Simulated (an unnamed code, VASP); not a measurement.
# Cross-check of Rb2Te between VASP and the unnamed code, part 2 of 2

One calculation is typed for both programs; each brings its own data sets and cutoff. How far apart do they land? The cell is taken from a series of VASP runs on this material, whose earlier steps may have relaxed, scaled or displaced it; both programs get it as it stands. Other levels of theory on this material are compared in a session of their own.

VASP 6.6.1 and the unnamed code.

So far. Step 2 (unnamed code: single point, LDA, spin-orbit coupling): The run ends at a pressure of -1.25 GPa.

## Step 3: VASP: single point, LDA, spin-orbit coupling (continued)

Level of this step: LDA, spin-orbit coupling; plane waves and PAW (Rb_sv, Te) (VASP).

Numbers of over 12 decimals in the logs are rounded to 6 here.

From OUTCAR (step 3):

```text
ion  position               nearest neighbor table
   1  0.250  0.250  0.250-   3 3.71   3 3.71   3 3.71   3 3.71   2 4.28   2 4.28   2 4.28   2 4.28
                             2 4.28   2 4.28
   2  0.750  0.750  0.750-   3 3.71   3 3.71   3 3.71   3 3.71   1 4.28   1 4.28   1 4.28   1 4.28
                             1 4.28   1 4.28
   3  0.000  0.000  0.000-   1 3.71   2 3.71   2 3.71   2 3.71   2 3.71   1 3.71   1 3.71   1 3.71

  LATTYP: Found a face centered cubic cell.
 ALAT       =     8.5622080000

 Subroutine GETGRP returns: Found 48 space group operations
 (whereof 48 operations were pure point group operations)

The static configuration has the point symmetry O_h .

 Found     16 irreducible k-points:

   k-points           NKPTS =     16   k-points in BZ     NKDIM =     16   number of bands    NBANDS=     36

   dimension x,y,z NGX =    40 NGY =   40 NGZ =   40
   dimension x,y,z NGXF=    80 NGYF=   80 NGZF=   80

   ENCUT  =  400.0 eV  29.40 Ry    5.42 a.u.   9.87  9.87  9.87*2*pi/ulx,y,z

   NELECT =      24.0000    total number of electrons

 k-points in reciprocal lattice and weights: Automatic mesh
   0.00000000  0.00000000  0.00000000       0.005
   0.16666667  0.00000000  0.00000000       0.037
   0.33333333  0.00000000  0.00000000       0.037
   0.50000000  0.00000000  0.00000000       0.019
   0.16666667  0.16666667  0.00000000       0.028
   0.33333333  0.16666667  0.00000000       0.111
   0.50000000  0.16666667  0.00000000       0.111
  -0.33333333  0.16666667  0.00000000       0.111
  -0.16666667  0.16666667  0.00000000       0.056
[...]
-0.33333333  0.33333333  0.16666667       0.111
  -0.33333333  0.50000000  0.16666667       0.056

 average (electrostatic) potential at core
       1 -37.8823       2 -37.8823       3 -93.0166

 E-fermi :  -0.0265

 k-point     1 :       0.0000    0.0000    0.0000
  band No.  band energies     occupation
    ...
     20      -0.9486      1.00000
     21      -0.3302      1.00000
     22      -0.3302      1.00000
     23      -0.3302      1.00000
     24      -0.3302      1.00000
     25       1.3435      0.00000
     26       1.3435      0.00000
     27       3.9197      0.00000
     28       3.9197      0.00000
     29       3.9197      0.00000
    ...

 k-point     2 :       0.1667    0.0000    0.0000
  band No.  band energies     occupation
    ...
     20      -0.9874      1.00000
     21      -0.4477      1.00000
     22      -0.4477      1.00000
     23      -0.2954      1.00000
     24      -0.2954      1.00000
     25       1.8566      0.00000
     26       1.8566      0.00000
     27       3.9568      0.00000
     28       3.9568      0.00000
     29       3.9632      0.00000
    ...

 k-point     3 :       0.3333    0.0000    0.0000
  band No.  band energies     occupation
    ...
     20      -1.0616      1.00000
     21      -0.5052      1.00000
     22      -0.5052      1.00000
     23      -0.2243      1.00000
     24      -0.2243      1.00000
     25       2.7343      0.00000
     26       2.7343      0.00000
     27       4.0960      0.00000
     28       4.0960      0.00000
     29       4.1145      0.00000
    ...

  Total       -1.1961142     -1.1961142     -1.1961142      0.0000000      0.0000000      0.0000000
  in kB      -12.2119750    -12.2119750    -12.2119750      0.0000000      0.0000000      0.0000000
  external PRESSURE =     -12.2119750 kB  Pullay stress =       0.0000000 kB

  energy-cutoff  :      400.00
  volume of cell :      156.93
      direct lattice vectors                 reciprocal lattice vectors
     0.000000000  4.281104000  4.281104000    -0.116792304  0.116792304  0.116792304
     4.281104000  0.000000000  4.281104000     0.116792304 -0.116792304  0.116792304
     4.281104000  4.281104000  0.000000000     0.116792304  0.116792304 -0.116792304

 POSITION                                       TOTAL-FORCE (eV/Angst)
 -----------------------------------------------------------------------------------
      2.14055      2.14055      2.14055         0.000000      0.000000     -0.000000
      6.42166      6.42166      6.42166         0.000000      0.000000      0.000000
      0.00000      0.00000      0.00000        -0.000000     -0.000000     -0.000000
 -----------------------------------------------------------------------------------
    total drift:                                0.000000      0.000000      0.000000

  FREE ENERGIE OF THE ION-ELECTRON SYSTEM (eV)
  ---------------------------------------------------
  free  energy   TOTEN  =        -9.0740801393 eV

  energy  without entropy=       -9.0740801393  energy(sigma->0) =       -9.07408014

 Spin-Orbit-Coupling matrix elements
 Ion:    1  E_soc:     -0.0581848
 Ion:    2  E_soc:     -0.0581848
 Ion:    3  E_soc:     -0.2028666

 total charge
# of ion       s       p       d       tot
------------------------------------------
    1        1.947   5.327   0.026   7.301
    2        1.947   5.327   0.026   7.301
    3        1.348   2.076   0.001   3.424
--------------------------------------------------
tot          5.242  12.730   0.054  18.026

 magnetization (x)
# of ion       s       p       d       tot
------------------------------------------
    1        0.000   0.000   0.000   0.000
    2       -0.000   0.000   0.000  -0.000
    3        0.000   0.000  -0.000   0.000
--------------------------------------------------
tot          0.000   0.000   0.000   0.000

 magnetization (y)
# of ion       s       p       d       tot
------------------------------------------
    1        0.000   0.000   0.000   0.000
    2        0.000   0.000   0.000   0.000
    3        0.000   0.000   0.000   0.000
--------------------------------------------------
tot          0.000   0.000   0.000   0.000

 magnetization (z)
# of ion       s       p       d       tot
------------------------------------------
    1       -0.000   0.000   0.000  -0.000
    2       -0.000   0.000   0.000  -0.000
    3        0.000   0.000   0.000   0.000
--------------------------------------------------
tot         -0.000   0.000   0.000  -0.000

[... 3 further parts left out ...]
```

The run ends at a pressure of -1.22 GPa.

## Step 4: Comparison

Known differences besides the potentials themselves: spin-orbit coupling enters by fully relativistic files in the unnamed code and inside the spheres in VASP; the two LDA forms differ slightly; the data sets hold 34 valence electrons in the unnamed code (fully relativistic PAW (standard-fr) files) and 24 in VASP; the cutoff is 420 eV in the unnamed code and 400 eV in VASP; VASP's log shows a relativistic correction to its local exchange, the unnamed code's none. Total energies have different zeros and are not compared.

Compared:

```
              quantity  unnamed  VASP  difference
        pressure (GPa)   -1.25  -1.22       -0.03
gap on the k mesh (eV)   1.460  1.476      -0.016
```

A gap on the mesh is an upper bound, since the band edges may lie between its points. The unnamed code's pressure holds a Pulay correction of 0.01 GPa; VASP's holds none.

## Step 5: Results

```yaml
difference_in_gap_on_the_k_mesh_single_point_lda_spin_orbit_coupling: -0.016 eV
```

The difference in gap on the k mesh is -0.016 eV (single point, LDA, spin-orbit coupling), within the 0.08 eV picked in this series as the mark of a large difference. 6 further runs of this series are not shown here. How closely two codes agree says nothing of how well the functional describes the real material.

Wall times of the underlying runs (LDA, spin-orbit, Rb2Te, 3 atoms, k-mesh 6×6×6), on shared hosts:

| program | run | cutoff | hardware | wall time |
| --- | --- | --- | --- | --- |
| VASP | SCF and bands | 400 eV | 4 MPI ranks of Intel Xeon 6975P-C (Granite Rapids) | not given |
| unnamed code | SCF | 420 eV | 2 threads of Arm Neoverse N1 | 16 s |

[Lines on the potential files, build, host, timing and source positions are cut from VASP's logs without a mark.]

[Logs are printed without paths, hosts, clocks, repeated set-up lines and the standing remarks that a program may print on its own settings, such as how far it seeks lower states.]

[Hosts, paths, dates, database ids (printed as entryN), source tags and the programs' standing remarks are cut or masked in the printed files.]
